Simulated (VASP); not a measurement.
# CdAu (P-6m2) in VASP: further runs, part 2 of 2

VASP 6.6.1. The steps go on from the part before.

## (3) Single point, PBEsol (volume 20.229 Å^3 an atom, c/a of the conventional cell 1.4298)

File INCAR:

```
SYSTEM = CdAu
ALGO = Fast
EDIFF = 1E-7
ENCUT = 520
GGA = PS
ISIF = 2
ISMEAR = 0
LASPH = .TRUE.
LCHARG = .FALSE.
LREAL = .FALSE.
LWAVE = .FALSE.
NBANDS = 18
NELM = 100
PREC = Accurate
SIGMA = 0.15
```

File KPOINTS:

```
k-points
0
G
  18 18 12
  0 0 0
```

File POSCAR:

```
CdAu
1.0
    3.1969278026      0.0000000000      0.0000000000
   -1.5984639013      2.7686206911      0.0000000000
    0.0000000000      0.0000000000      4.5709673721
Cd Au
1 1
Direct
    0.0000000000      0.0000000000      0.0000000000
    0.3333333333      0.6666666667      0.5000000000
```

Potentials or basis: VASP PAW PBE potentials, release 64 (Cd, Au).

Launch:

```console
> cat potpaw_PBE.64/Cd/POTCAR potpaw_PBE.64/Au/POTCAR > POTCAR
> mpirun -np 1 vasp_std > vasp.out
```

OUTCAR:

```text
SYSTEM = CdAu
   EDIFF = 1E-7
   ENCUT = 520
   GGA = PS
   ISIF = 2
   ISMEAR = 0
   LASPH = .TRUE.
   LREAL = .FALSE.
   NELM = 100
   PREC = Accurate

 ion  position               nearest neighbor table
   1  0.000  0.000  0.000-   2 2.94   2 2.94   2 2.94   2 2.94   2 2.94   2 2.94
   2  0.333  0.667  0.500-   1 2.94   1 2.94   1 2.94   1 2.94   1 2.94   1 2.94

  LATTYP: Found a hexagonal cell.
 ALAT       =     3.1969278026
 C/A-ratio  =     1.4298000000

  Lattice vectors:

 A1 = (   3.1969278026,   0.0000000000,   0.0000000000)
 A2 = (  -1.5984639013,   2.7686206911,   0.0000000000)
 A3 = (   0.0000000000,   0.0000000000,   4.5709673721)

Analysis of symmetry for initial positions (statically):
=====================================================================
 Subroutine PRICEL returns:
 Original cell was already a primitive cell.

 Routine SETGRP: Setting up the symmetry group for a
 hexagonal supercell.

 Subroutine GETGRP returns: Found 12 space group operations
 (whereof 12 operations were pure point group operations)
 out of a pool of 24 trial point group operations.

The static configuration has the point symmetry D_3h.

Analysis of symmetry for dynamics (positions and initial velocities):
[... 155 lines left out ...]
  ext. energy  EPLUGINS =         0.00000000
  ---------------------------------------------------
  free energy    TOTEN  =        -5.26051437 eV

  energy without entropy =       -5.25395823  energy(sigma->0) =       -5.25723630

 E-fermi :   4.9125     XC(G=0): -11.7153

 val. band max:        4.9082676090   @ k =   0.0556   0.0556   0.0000
 cond. band min:       4.9395805799   @ k =   0.4444   0.0000   0.0000
 fundamental gap:      0.0313129709
 Fermi energy:         4.9125204673

 k-point     1 :       0.0000    0.0000    0.0000
  band No.  band energies     occupation
      1      -4.1317      2.00000
      2      -3.8873      2.00000
      3      -3.7675      2.00000
      4      -3.7675      2.00000
      5      -3.4059      2.00000
      6      -3.4059      2.00000
[... 481 lines left out ...]
      5      -3.2073      2.00000
      6      -0.3232      2.00000
[... 10 lines left out ...]
     17      14.4679      0.00000
     18      17.9367      0.00000

 [... further k-points ...]
[... 5 lines left out ...]
  --------------------------------------------------------------------------------------
  -------------------------------------------------------------------------------------
  Total       -1.8579303     -1.8579303     -1.9979011      0.0000000     -0.0000000      0.0000000
  in kB      -73.5759029    -73.5759029    -79.1188835      0.0000000     -0.0000000      0.0000000
  external PRESSURE =     -75.4235631 kB  Pullay stress =       0.0000000 kB

 VOLUME and BASIS-vectors are now :
 -----------------------------------------------------------------------------
  energy-cutoff  :      520.00
  volume of cell :       40.46
      direct lattice vectors                 reciprocal lattice vectors
     3.196927803  0.000000000  0.000000000     0.312800308  0.180595342  0.000000000
    -1.598463901  2.768620691  0.000000000     0.000000000  0.361190684  0.000000000
     0.000000000  0.000000000  4.570967372     0.000000000  0.000000000  0.218772071

 POSITION                                       TOTAL-FORCE (eV/Angst)
 -----------------------------------------------------------------------------------
      0.00000      0.00000      0.00000         0.000000      0.000000      0.000000
     -0.00000      1.84575      2.28548         0.000000     -0.000000      0.000000
 -----------------------------------------------------------------------------------
    total drift:                               -0.000000      0.000000     -0.000000

  FREE ENERGIE OF THE ION-ELECTRON SYSTEM (eV)
  ---------------------------------------------------
  free  energy   TOTEN  =        -5.2605143662 eV

  energy  without entropy=       -5.2539582338  energy(sigma->0) =       -5.25723630
```

stdout:

```text
POSCAR found type information on POSCAR CdAu
 POSCAR found :  2 types and       2 ions
 scaLAPACK will be used
 -----------------------------------------------------------------------------
|                                                                             |
|                                                                             |
|     You enforced a specific xc type in the INCAR file but a different       |
|     I HOPE YOU KNOW WHAT YOU ARE DOING!                                     |
|                                                                             |
 -----------------------------------------------------------------------------

 LDA part: xc-table for (Slater+PW92), standard interpolation
 POSCAR, INCAR and KPOINTS ok, starting setup
 FFT: planning ... GRIDC
 FFT: planning ... GRID_SOFT
 FFT: planning ... GRID
 WAVECAR not read
 entering main loop
```

It took 94 s on 1 thread of Oxide Virtual Turin-like, shared host; peak memory 0.28 GiB.

What came out:

- Free energy: -5.2605 eV
- Pressure: -7.5 GPa

Stress tensor (GPa, compression positive):
```
-7.36  0.00  0.00
 0.00 -7.36  0.00
 0.00  0.00 -7.91
```

Levels at points of the mesh, in eV from the Fermi level:
```csv
k point,band 8,band 9,band 10,band 11,band 12,band 13,band 14,band 15,band 16,band 17
"(0.00, 0.00, 0.00)",-3.99,-3.99,-3.23,-3.23,-0.52,2.36,12.65,12.65,12.95,15.24
"(0.50, 0.00, 0.00)",-4.40,-3.30,-2.48,-2.17,-0.62,5.41,5.49,6.43,6.79,9.13
"(0.00, 0.00, 0.50)",-4.30,-3.87,-3.87,-3.26,-3.26,10.75,11.61,13.18,13.32,13.32
"(0.50, 0.00, 0.50)",-3.69,-3.42,-2.47,-1.22,-0.26,1.22,1.87,9.76,10.29,11.65
```

Caveat: the PAW data sets were made with another functional, which shifts forces and pressure a little; spin-orbit coupling is left out, which moves the levels of the heavy elements.

## (4) Single point, PBEsol (volume 20.229 Å^3 an atom, c/a of the conventional cell 1.7152)

File INCAR:

```
SYSTEM = CdAu
ALGO = Fast
EDIFF = 1E-6
ENCUT = 520
GGA = PS
ISIF = 2
ISMEAR = 0
LASPH = .TRUE.
LCHARG = .TRUE.
LELF = .TRUE.
LREAL = .FALSE.
LVHAR = .TRUE.
LWAVE = .FALSE.
NBANDS = 18
NELM = 60
PREC = Accurate
SIGMA = 0.15
```

KPOINTS is that of step 3.

File POSCAR:

```
CdAu
1.0
    3.0087516177      0.0000000000      0.0000000000
   -1.5043758088      2.6056553346      0.0000000000
    0.0000000000      0.0000000000      5.1606107746
Cd Au
1 1
Direct
    0.0000000000      0.0000000000      0.0000000000
    0.3333333333      0.6666666667      0.5000000000
```

Launch:

```console
> cat potpaw_PBE.64/Cd/POTCAR potpaw_PBE.64/Au/POTCAR > POTCAR
> mpirun -np 1 vasp_std > vasp.out
```

It took 2.5 min on 1 thread of Oxide Virtual Turin-like, shared host; peak memory 0.28 GiB.

The run converged. Its results:

* Free energy: -5.1722 eV
* Pressure: -8.7 GPa

Stress tensor (GPa, compression positive):
```
 -7.30   0.00   0.00
  0.00  -7.30   0.00
  0.00   0.00 -11.63
```

Levels at points of the mesh, in eV from the Fermi level:
```
           k point  band 8  band 9  band 10  band 11  band 12  band 13  band 14  band 15  band 16  band 17
(0.00, 0.00, 0.00)   -4.11   -4.11    -2.98    -2.98    -1.85    -0.07    14.16    14.31    15.20    15.20
(0.50, 0.00, 0.00)   -4.30   -3.26    -2.08    -1.61    -0.07     3.88     4.67     5.00     8.05     8.57
(0.00, 0.00, 0.50)   -4.72   -4.08    -4.08    -2.99    -2.99     6.90     7.56    14.37    14.60    15.52
(0.50, 0.00, 0.50)   -3.47   -3.40    -2.08    -1.24    -0.09     1.38     1.93    10.41    10.50    11.06
```

Caveat: the PAW data sets were made with another functional, which shifts forces and pressure a little; spin-orbit coupling is left out, which moves the levels of the heavy elements.

## (5) Single point, PBEsol (volume 20.229 Å^3 an atom, c/a of the conventional cell 1.5193)

File INCAR:

```
SYSTEM = CdAu
PREC = Accurate ; ENCUT = 520
EDIFF = 1E-6 ; ISMEAR = 0
SIGMA = 0.15 ; LREAL = .False.
LASPH = .True. ; NELM = 100
ALGO = Fast ; ISIF = 2
LWAVE = .False. ; LCHARG = .False.
GGA = PS ; NBANDS = 18
```

File KPOINTS:

```
regular mesh
0
Gamma
  18 18 12
  0 0 0
```

File POSCAR:

```
CdAu
1.0
    3.1329088822      0.0000000000      0.0000000000
   -1.5664544411      2.7131786798      0.0000000000
    0.0000000000      0.0000000000      4.7596854236
Cd Au
1 1
Direct
    0.0000000000      0.0000000000      0.0000000000
    0.3333333333      0.6666666667      0.5000000000
```

Launch:

```console
> cat potpaw_PBE.64/Cd/POTCAR potpaw_PBE.64/Au/POTCAR > POTCAR
> mpirun -np 1 vasp_std > vasp.out
```

It took 2.1 min on 1 thread of Oxide Virtual Turin-like, shared host; peak memory 0.28 GiB.

Results (log left out):

| Item | Value |
| --- | --- |
| Free energy | -5.2458 eV |
| Pressure | -8.6 GPa |

Stress tensor (GPa, compression positive):
```
 -7.76   0.00   0.00
  0.00  -7.76   0.00
  0.00   0.00 -10.16
```

Levels at points of the mesh, in eV from the Fermi level:
```
           k point  band 10  band 11  band 12  band 13  band 14  band 15
(0.00, 0.00, 0.00)    -3.11    -3.11    -0.99     1.53    13.39    13.49
(0.50, 0.00, 0.00)    -2.30    -1.95    -0.37     4.86     5.19     5.91
(0.00, 0.00, 0.50)    -3.89    -3.14    -3.14     9.44    10.23    13.61
(0.50, 0.00, 0.50)    -2.30    -1.19    -0.17     1.45     1.71     9.99
```

Caveat: the PAW data sets were made with another functional, which shifts forces and pressure a little; spin-orbit coupling is left out, which moves the levels of the heavy elements.

## (6) Overview

```csv
cell,further INCAR settings,gap on the mesh (eV),pressure (GPa)
"a = 3.329, b = 3.329, c = 4.216 Å, angles 90.0, 90.0, 120.0°, 2 atoms",ALGO = Fast; EDIFF = 1e-06; NBANDS = 18,none,-4.4
"a = 3.197, b = 3.197, c = 4.571 Å, angles 90.0, 90.0, 120.0°, 2 atoms",ALGO = Fast; EDIFF = 1e-07; NBANDS = 18,none,-7.5
"a = 3.009, b = 3.009, c = 5.161 Å, angles 90.0, 90.0, 120.0°, 2 atoms",ALGO = Fast; EDIFF = 1e-06; NBANDS = 18,none,-8.7
"a = 3.133, b = 3.133, c = 4.760 Å, angles 90.0, 90.0, 120.0°, 2 atoms",ALGO = Fast; EDIFF = 1e-06; NBANDS = 18,none,-8.6
```

Alike in all rows: task single point; level PBEsol; potentials or basis VASP PAW PBE potentials, release 64 (Cd, Au); no spin polarisation; k mesh 18 × 18 × 12; cutoff (eV) 520; smearing gaussian 0.15 eV.

Caveats: the PAW data sets were made with another functional, which shifts forces and pressure a little; spin-orbit coupling is left out, which moves the levels of the heavy elements.

Absolute energies hang on the potentials; compare differences alone.
